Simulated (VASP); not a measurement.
# VMo (Cmmm) in VASP: a series of runs

The runs below take VMo through single point, with PBEsol.

Program: VASP 6.6.1. These are calculated values, not measurements. Logs are shortened: lines on timing, memory, paths and dates and some standing lists are left out, and cuts for length are marked.

### Step 1. The cell of the first run

Symmetry: Cmmm, No. 65, orthorhombic system. Conventional cell: a = 3.021 Å, b = 4.406 Å, c = 4.221 Å, α = 90.00°, β = 90.00°, γ = 90.00°. Within 3.4 Å of V (site symmetry mmm) lie 8 Mo at 2.60 to 3.05 Å and 6 V at 2.67 to 3.02 Å. Within 3.4 Å of Mo (site symmetry mmm) lie 8 V at 2.60 to 3.05 Å and 6 Mo at 2.67 to 3.02 Å.

### Step 2. Single point, PBEsol (uniaxial strain along a: -1.0 %, then relaxed in part)

Contents of INCAR:

```
PREC = Accurate ; ENCUT = 520
EDIFF = 1E-6 ; ISMEAR = 0
SIGMA = 0.1 ; LREAL = F
LASPH = T ; NELM = 80
ALGO = Fast ; ISIF = 2
LWAVE = F ; LCHARG = F
GGA = PS ; NBANDS = 35
```

Contents of KPOINTS:

```
Automatic mesh
0
Gamma
  14 10 10
```

Contents of POSCAR:

```
VMo
1.0
    3.0213432565      0.0000000000      0.0000000000
    0.0000000000      4.4055266222      0.0000000000
    0.0000000000      0.0000000000      4.2205363209
V Mo
2 2
Direct
    0.5000000000      0.0000000000      0.5000000000
    0.0000000000      0.5000000000      0.5000000000
    0.0000000000      0.0000000000      0.0000000000
    0.5000000000      0.5000000000      0.0000000000
```

Potentials or basis: VASP PAW PBE potentials, release 64 (V_sv, Mo_sv).

The run is started by

```
$ cat potpaw_PBE.64/V_sv/POTCAR potpaw_PBE.64/Mo_sv/POTCAR > POTCAR
$ mpirun -np 1 vasp_std > vasp.out
```

OUTCAR:

```text
PREC = Accurate
   ENCUT = 520
   EDIFF = 1E-6
   ISMEAR = 0
   LREAL = F
   LASPH = T
   NELM = 80
   ISIF = 2
   GGA = PS

 ion  position               nearest neighbor table
   1  0.500  0.000  0.500-   3 2.60   3 2.60   3 2.60   3 2.60   2 2.67   2 2.67   2 2.67   2 2.67
                             4 3.05   4 3.05   4 3.05   4 3.05
   2  0.000  0.500  0.500-   4 2.60   4 2.60   4 2.60   4 2.60   1 2.67   1 2.67   1 2.67   1 2.67
                             3 3.05   3 3.05   3 3.05   3 3.05
   3  0.000  0.000  0.000-   1 2.60   1 2.60   1 2.60   1 2.60   4 2.67   4 2.67   4 2.67   4 2.67
                             2 3.05   2 3.05   2 3.05   2 3.05
   4  0.500  0.500  0.000-   2 2.60   2 2.60   2 2.60   2 2.60   3 2.67   3 2.67   3 2.67   3 2.67
                             1 3.05   1 3.05   1 3.05   1 3.05

  LATTYP: Found a simple orthorhombic cell.
 ALAT       =     3.0213432565
 B/A-ratio  =     1.3969072570
 C/A-ratio  =     1.4581350903

  Lattice vectors:

 A1 = (  -3.0213432565,   0.0000000000,   0.0000000000)
 A2 = (   0.0000000000,   0.0000000000,   4.2205363209)
 A3 = (   0.0000000000,   4.4055266222,   0.0000000000)

Analysis of symmetry for initial positions (statically):
=====================================================================
 Subroutine PRICEL returns following result:

  LATTYP: Found a base centered orthorhombic cell.
 ALAT       =     3.0213432565
 B/A-ratio  =     1.4581350903
 C/A-ratio  =     1.3969072570

  Lattice vectors:

 A1 = (   1.5106716282,  -2.2027633111,   0.0000000000)
 A2 = (   1.5106716282,   2.2027633111,   0.0000000000)
 A3 = (   0.0000000000,   0.0000000000,   4.2205363209)

   2 primitive cells build up your supercell.

 Routine SETGRP: Setting up the symmetry group for a
 simple orthorhombic supercell.

 Subroutine GETGRP returns: Found  8 space group operations
 (whereof  8 operations were pure point group operations)
 out of a pool of  8 trial point group operations.

The static configuration has the point symmetry D_2h.

Analysis of symmetry for dynamics (positions and initial velocities):
=====================================================================
 Subroutine PRICEL returns following result:

  LATTYP: Found a base centered orthorhombic cell.
 ALAT       =     3.0213432565
 B/A-ratio  =     1.4581350903
 C/A-ratio  =     1.3969072570

  Lattice vectors:

 A1 = (   1.5106716282,  -2.2027633111,   0.0000000000)
 A2 = (   1.5106716282,   2.2027633111,   0.0000000000)
 A3 = (   0.0000000000,   0.0000000000,   4.2205363209)

   2 primitive cells build up your supercell.

 Routine SETGRP: Setting up the symmetry group for a
 simple orthorhombic supercell.

 Subroutine GETGRP returns: Found  8 space group operations
 (whereof  8 operations were pure point group operations)
 out of a pool of  8 trial point group operations.

The dynamic configuration has the point symmetry D_2h.

 Subroutine INISYM returns: Found  8 space group operations
 (whereof  8 operations are pure point group operations),
 and found     2 'primitive' translations

----------------------------------------------------------------------------------------

                                     Primitive cell

  volume of cell :      28.0890

  direct lattice vectors                    reciprocal lattice vectors
     1.510671628 -2.202763311  0.000000000     0.330978613 -0.226987619  0.000000000
     1.510671628  2.202763311  0.000000000     0.330978613  0.226987619  0.000000000
     0.000000000  0.000000000  4.220536321     0.000000000  0.000000000  0.236936712

  length of vectors
     2.671010104  2.671010104  4.220536321     0.401335547  0.401335547  0.236936712

  position of ions in fractional coordinates (direct lattice)
     0.500000000  0.500000000  0.500000000
     0.000000000  0.000000000  0.000000000

  ion indices of the primitive-cell ions
   primitive index   ion index
                 1           1
                 2           3

----------------------------------------------------------------------------------------

 KPOINTS: Automatic mesh

Automatic generation of k-mesh.
 Grid dimensions read from file:
 generate k-points for:   14   10   10

 Generating k-lattice:

  Cartesian coordinates                     Fractional coordinates (reciprocal lattice)
     0.023641329  0.000000000  0.000000000     0.071428571  0.000000000  0.000000000
     0.000000000  0.022698762  0.000000000     0.000000000  0.100000000  0.000000000
     0.000000000  0.000000000  0.023693671     0.000000000  0.000000000  0.100000000

  Length of vectors
     0.023641329  0.022698762  0.023693671

  Shift w.r.t. Gamma in fractional coordinates (k-lattice)
     0.000000000  0.000000000  0.000000000

 Subroutine IBZKPT returns following result:
 ===========================================

 Found    288 irreducible k-points:

 Following reciprocal coordinates:
            Coordinates               Weight
  0.000000  0.000000  0.000000      1.000000
  0.071429  0.000000  0.000000      2.000000
  0.142857  0.000000  0.000000      2.000000
  0.214286  0.000000  0.000000      2.000000
  0.285714  0.000000  0.000000      2.000000
  0.357143  0.000000  0.000000      2.000000
[... 16 lines left out ...]
  0.428571  0.200000  0.000000      4.000000
  0.500000  0.200000  0.000000      2.000000
 [... further k-points ...]
   k-points           NKPTS =    288   k-points in BZ     NKDIM =    288   number of bands    NBANDS=     35
   number of dos      NEDOS =    301   number of ions     NIONS =      4
   total plane-waves  NPLWV =  27648
   dimension x,y,z NGX =    24 NGY =   36 NGZ =   32
   dimension x,y,z NGXF=    48 NGYF=   72 NGZF=   64
   ions per type =               2   2
   NGX,Y,Z   is equivalent  to a cutoff of  13.21, 13.58, 12.60 a.u.
   NGXF,Y,Z  is equivalent  to a cutoff of  26.41, 27.17, 25.21 a.u.
 SYSTEM =  unknown system
   PREC   = accura    normal or accurate (medium, high low for compatibility)
   ISTART =      0    job   : 0-new  1-cont  2-samecut
   ICHARG =      2    charge: 1-file 2-atom 10-const
   ISPIN  =      1    spin polarized calculation?
   LNONCOLLINEAR =      F non collinear calculations
   LSORBIT =      F    spin-orbit coupling
   LASPH  =      T    aspherical Exc in radial PAW
   ENCUT  =  520.0 eV  38.22 Ry    6.18 a.u.   5.62  8.19  7.85*2*pi/ulx,y,z
   NELM   =     80;   NELMIN=  2; NELMDL= -5     # of ELM steps
   EDIFF  = 0.1E-05   stopping-criterion for ELM
   LREAL  =      F    real-space projection
   EDIFFG = 0.1E-04   stopping-criterion for IOM
   NSW    =      0    number of steps for IOM
   IBRION =     -1    ionic relax: 0-MD 1-quasi-New 2-CG
   NFREE  =      0    steps in history (QN), initial steepest desc. (CG)
   ISIF   =      2    stress and relaxation
   ISYM   =      2    0-nonsym 1-usesym 2-fastsym
   POTIM  = 0.5000    time-step for ionic-motion
   TEBEG  =    0.0;   TEEND  =   0.0 temperature during run
   PSTRESS=    0.0 pullay stress
   NELECT =      54.0000    total number of electrons
   NUPDOWN=      -1.0000    fix difference up-down
   EMIN   =  10.00;   EMAX   =-10.00  energy-range for DOS
   EFERMI =   0.00;   METHOD = LEGACY
   ISMEAR =     0;   SIGMA  =   0.10  broadening in eV -4-tet -1-fermi 0-gaus
   EFERMI_NEDOS =   21; number of points for ismear=-14 and -15
   IALGO  =     68    algorithm
   IMIX   =      4    mixing-type and parameters
     AMIX     =   0.40;   BMIX     =  1.00
     AMIX_MAG =   1.60;   BMIX_MAG =  1.00
  volume/ion in A,a.u.               =      14.04        94.78
  Fermi-wavevector in a.u.,A,eV,Ry     =   1.615663  3.053161 35.516219  2.610368
  Thomas-Fermi vector in A             =   2.710375
   LORBIT       =      0    0 simple, 1 ext, 2 COOP (PROOUT), +10 PAW based schemes
   GGA     = PS    functional components
   LHFCALC =     F    Hartree Fock is set to
   AEXX    =    0.0000 exact exchange contribution
   IVDW    =     0    specifies the selected vdW correction
   LEPSILON=     F    determine dielectric tensor
   LRPA    =     F    only Hartree local field effects (RPA)
 non-spin polarized calculation
 RMM-DIIS sequential band-by-band and
 Gauss-broadening in eV      SIGMA  =   0.10
  energy-cutoff  :      520.00
  volume of cell :       56.18
 maximum number of plane-waves:      1536
 NGX is ok and might be reduce to    24
   NGX = 11   NGY = 17   NGZ = 15

 number of electron      54.0000007 magnetization

 Free energy of the ion-electron system (eV)
  ---------------------------------------------------
  ext. energy  EPLUGINS =         0.00000000
  ---------------------------------------------------
  free energy    TOTEN  =       -43.21865119 eV

  energy without entropy =      -43.20300488  energy(sigma->0) =      -43.21082804

 E-fermi :  11.4178     XC(G=0): -13.5008

 val. band max:       11.4116657060   @ k =   0.0000   0.5000   0.5000
 cond. band min:      11.4217764645   @ k =   0.0000   0.0000   0.4000
 fundamental gap:      0.0101107585
 Fermi energy:        11.4177829709

 k-point     1 :       0.0000    0.0000    0.0000
  band No.  band energies     occupation
      1     -52.1272      2.00000
      2     -52.0002      2.00000
      3     -49.0013      2.00000
      4     -48.7121      2.00000
      5     -26.3254      2.00000
      6     -26.2469      2.00000
[... 27 lines left out ...]
     34      14.3857      0.00000
     35      14.7988      0.00000

 k-point     2 :       0.0714    0.0000    0.0000
  band No.  band energies     occupation
      1     -52.1247      2.00000
      2     -52.0008      2.00000
      3     -48.9964      2.00000
      4     -48.7143      2.00000
      5     -26.3168      2.00000
      6     -26.2397      2.00000
[... 27 lines left out ...]
     34      14.3851      0.00000
     35      14.7949      0.00000
[... 796 lines left out ...]
     34      14.1908      0.00000
     35      14.3623      0.00000

 k-point    24 :       0.5000    0.2000    0.0000
  band No.  band energies     occupation
      1     -52.0448      2.00000
      2     -52.0448      2.00000
      3     -48.8283      2.00000
      4     -48.8283      2.00000
      5     -26.2150      2.00000
      6     -26.2150      2.00000
[... 27 lines left out ...]
     34      14.1414      0.00000
     35      14.2967      0.00000

 [... further k-points ...]

------------------------ aborting loop because EDIFF is reached ----------------------------------------

  FORCE on cell =-STRESS in cart. coord.  units (eV):
  Direction    XX          YY          ZZ          XY          YZ          ZX
  --------------------------------------------------------------------------------------
  -------------------------------------------------------------------------------------
  Total        1.2437487      0.1297518      0.1408946      0.0000000      0.0000000      0.0000000
  in kB       35.4713470      3.7004846      4.0182718      0.0000000      0.0000000      0.0000000
  external PRESSURE =      14.3967011 kB  Pullay stress =       0.0000000 kB

 VOLUME and BASIS-vectors are now :
 -----------------------------------------------------------------------------
  energy-cutoff  :      520.00
  volume of cell :       56.18
      direct lattice vectors                 reciprocal lattice vectors
     3.021343256  0.000000000  0.000000000     0.330978613  0.000000000  0.000000000
     0.000000000  4.405526622  0.000000000     0.000000000  0.226987619  0.000000000
     0.000000000  0.000000000  4.220536321     0.000000000  0.000000000  0.236936712

 POSITION                                       TOTAL-FORCE (eV/Angst)
 -----------------------------------------------------------------------------------
      1.51067      0.00000      2.11027        -0.000000      0.000000      0.000000
      0.00000      2.20276      2.11027         0.000000      0.000000      0.000000
      0.00000      0.00000      0.00000         0.000000      0.000000      0.000000
      1.51067      2.20276      0.00000         0.000000     -0.000000     -0.000000
 -----------------------------------------------------------------------------------
    total drift:                                0.000000     -0.000000     -0.000000

  FREE ENERGIE OF THE ION-ELECTRON SYSTEM (eV)
  ---------------------------------------------------
  free  energy   TOTEN  =       -43.2186511865 eV

  energy  without entropy=      -43.2030048846  energy(sigma->0) =      -43.21082804
```

Run time: 6.9 min. Hardware: 1 thread of Intel Xeon 6975P-C, shared host; peak memory 0.54 GiB.

What came out:

```yaml
Free_energy: -43.2187 eV
Pressure: 1.4 GPa
Band_gap_on_the_k_mesh: zero (bands 27 and 28 overlap by 3.34 eV)
```

Caveat: the cell differs from its parent crystal (uniaxial strain along a: -1.0 %, then relaxed in part); the PAW data sets were made with another functional, which shifts forces and pressure a little.

### Step 3. Single point, PBEsol (uniaxial strain along a: +1.0 %, then relaxed in part)

Contents of INCAR:

```
PREC = Accurate ; ENCUT = 520
EDIFF = 1E-7 ; ISMEAR = 0
SIGMA = 0.1 ; LREAL = F
LASPH = T ; NELM = 60
ALGO = Fast ; ISIF = 2
LWAVE = F ; LCHARG = F
GGA = PS ; NBANDS = 35
```

Contents of KPOINTS:

```
regular mesh
0
Gamma
  14 10 10
```

Contents of POSCAR:

```
VMo
1.0
    3.0823804940      0.0000000000      0.0000000000
    0.0000000000      4.3789037818      0.0000000000
    0.0000000000      0.0000000000      4.1988722036
V Mo
2 2
Direct
    0.5000000000      0.0000000000      0.5000000000
    0.0000000000      0.5000000000      0.5000000000
    0.0000000000      0.0000000000      0.0000000000
    0.5000000000      0.5000000000      0.0000000000
```

Potentials or basis: VASP PAW PBE potentials, release 64 (V_sv, Mo_sv).

The run is started by

```
$ cat potpaw_PBE.64/V_sv/POTCAR potpaw_PBE.64/Mo_sv/POTCAR > POTCAR
$ mpirun -np 1 vasp_std > vasp.out
```

Wall time 8.3 min (1 thread of Intel Xeon 6975P-C, shared host); peak memory 0.54 GiB.

It converged, with:

- Free energy: -43.2193 eV
- Pressure: -0.7 GPa
- Band gap on the k mesh: zero (bands 27 and 28 overlap by 3.26 eV)

Stress tensor (GPa, compression positive):
```
-2.87  0.00  0.00
 0.00  0.38  0.00
 0.00  0.00  0.43
```

Levels at points of the mesh, in eV from the Fermi level:
```
           k point  band 25  band 26  band 27  band 28  band 29  band 30
(0.00, 0.00, 0.00)    -0.15     0.14     1.62     2.10     2.18     2.41
(0.50, 0.00, 0.00)    -1.57    -1.57     0.46     0.46     0.52     0.52
(0.00, 0.50, 0.00)    -0.82    -0.82     0.03     0.03     1.27     1.27
(0.50, 0.50, 0.00)    -0.98    -0.98    -0.39    -0.39     1.75     1.75
(0.00, 0.00, 0.50)    -0.51    -0.22    -0.01     0.47     1.13     1.32
(0.50, 0.00, 0.50)    -1.23    -1.23    -0.65    -0.65     2.11     2.11
(0.00, 0.50, 0.50)     0.06     0.06     0.17     0.17     0.24     0.24
(0.50, 0.50, 0.50)     1.53     1.53     2.15     2.16     2.17     2.18
```

Caveat: the cell differs from its parent crystal (uniaxial strain along a: +1.0 %, then relaxed in part); the PAW data sets were made with another functional, which shifts forces and pressure a little.

### Step 4. Single point, PBEsol (uniaxial strain along a: +1.0 %)

Contents of INCAR:

```
SYSTEM = VMo
PREC = Accurate
ENCUT = 520
EDIFF = 1E-6
ISMEAR = 0
SIGMA = 0.1
LREAL = .FALSE.
LASPH = .TRUE.
NELM = 80
ALGO = Fast
ISIF = 2
LWAVE = .FALSE.
LCHARG = .FALSE.
GGA = PS
NBANDS = 35
```

Contents of KPOINTS:

```
regular mesh
0
G
  14 10 10
  0 0 0
```

POSCAR, as its differences from that of step 3:

```diff
@@ -3,4 +3,4 @@
     3.0823804940      0.0000000000      0.0000000000
-    0.0000000000      4.3789037818      0.0000000000
-    0.0000000000      0.0000000000      4.1988722036
+    0.0000000000      4.3784509843      0.0000000000
+    0.0000000000      0.0000000000      4.2008356644
 V Mo
```

The run is started by

```
$ cat potpaw_PBE.64/V_sv/POTCAR potpaw_PBE.64/Mo_sv/POTCAR > POTCAR
$ mpirun -np 1 vasp_std > vasp.out
```

Wall time 6.7 min (1 thread of Intel Xeon 6975P-C, shared host); peak memory 0.54 GiB.

The run converged. Its results:

```
Free energy            : -43.2193 eV
Pressure               : -0.8 GPa
Band gap on the k mesh : zero (bands 27 and 28 overlap by 3.25 eV)
```

Stress tensor (GPa, compression positive):
```
-2.95  0.00  0.00
 0.00  0.29  0.00
 0.00  0.00  0.26
```

Levels at points of the mesh, in eV from the Fermi level:
| k point | band 24 | band 25 | band 26 | band 27 | band 28 | band 29 | band 30 | band 31 |
| --- | --- | --- | --- | --- | --- | --- | --- | --- |
| (0.00, 0.00, 0.00) | -0.56 | -0.15 | 0.14 | 1.62 | 2.10 | 2.17 | 2.40 | 2.53 |
| (0.50, 0.00, 0.00) | -1.81 | -1.57 | -1.57 | 0.46 | 0.46 | 0.52 | 0.52 | 1.71 |
| (0.00, 0.50, 0.00) | -1.53 | -0.82 | -0.82 | 0.03 | 0.03 | 1.27 | 1.27 | 1.88 |
| (0.50, 0.50, 0.00) | -1.63 | -0.98 | -0.98 | -0.39 | -0.39 | 1.75 | 1.75 | 2.11 |
| (0.00, 0.00, 0.50) | -0.83 | -0.51 | -0.21 | -0.01 | 0.47 | 1.13 | 1.32 | 1.57 |
| (0.50, 0.00, 0.50) | -2.11 | -1.23 | -1.23 | -0.65 | -0.65 | 2.11 | 2.11 | 2.24 |
| (0.00, 0.50, 0.50) | -1.05 | 0.06 | 0.06 | 0.17 | 0.17 | 0.24 | 0.24 | 0.66 |
| (0.50, 0.50, 0.50) | -1.58 | 1.53 | 1.53 | 2.15 | 2.15 | 2.17 | 2.19 | 2.30 |

Caveat: the cell differs from its parent crystal (uniaxial strain along a: +1.0 %); the PAW data sets were made with another functional, which shifts forces and pressure a little.

### Step 5. Overview

| cell | further INCAR settings | gap on the mesh (eV) | pressure (GPa) |
| --- | --- | --- | --- |
| a = 3.021, b = 4.406, c = 4.221 Å, 4 atoms | ALGO = Fast; EDIFF = 1e-06; NBANDS = 35 | none | 1.4 |
| a = 3.082, b = 4.379, c = 4.199 Å, 4 atoms | ALGO = Fast; EDIFF = 1e-07; NBANDS = 35 | none | -0.7 |
| a = 3.082, b = 4.378, c = 4.201 Å, 4 atoms | ALGO = Fast; EDIFF = 1e-06; NBANDS = 35 | none | -0.8 |

Alike in all rows: task single point; level PBEsol; potentials or basis VASP PAW PBE potentials, release 64 (V_sv, Mo_sv); no spin polarisation; k mesh 14 × 10 × 10; cutoff (eV) 520; smearing gaussian 0.1 eV.

Caveats: the PAW data sets were made with another functional, which shifts forces and pressure a little.

Absolute energies hang on the potentials; compare differences alone.
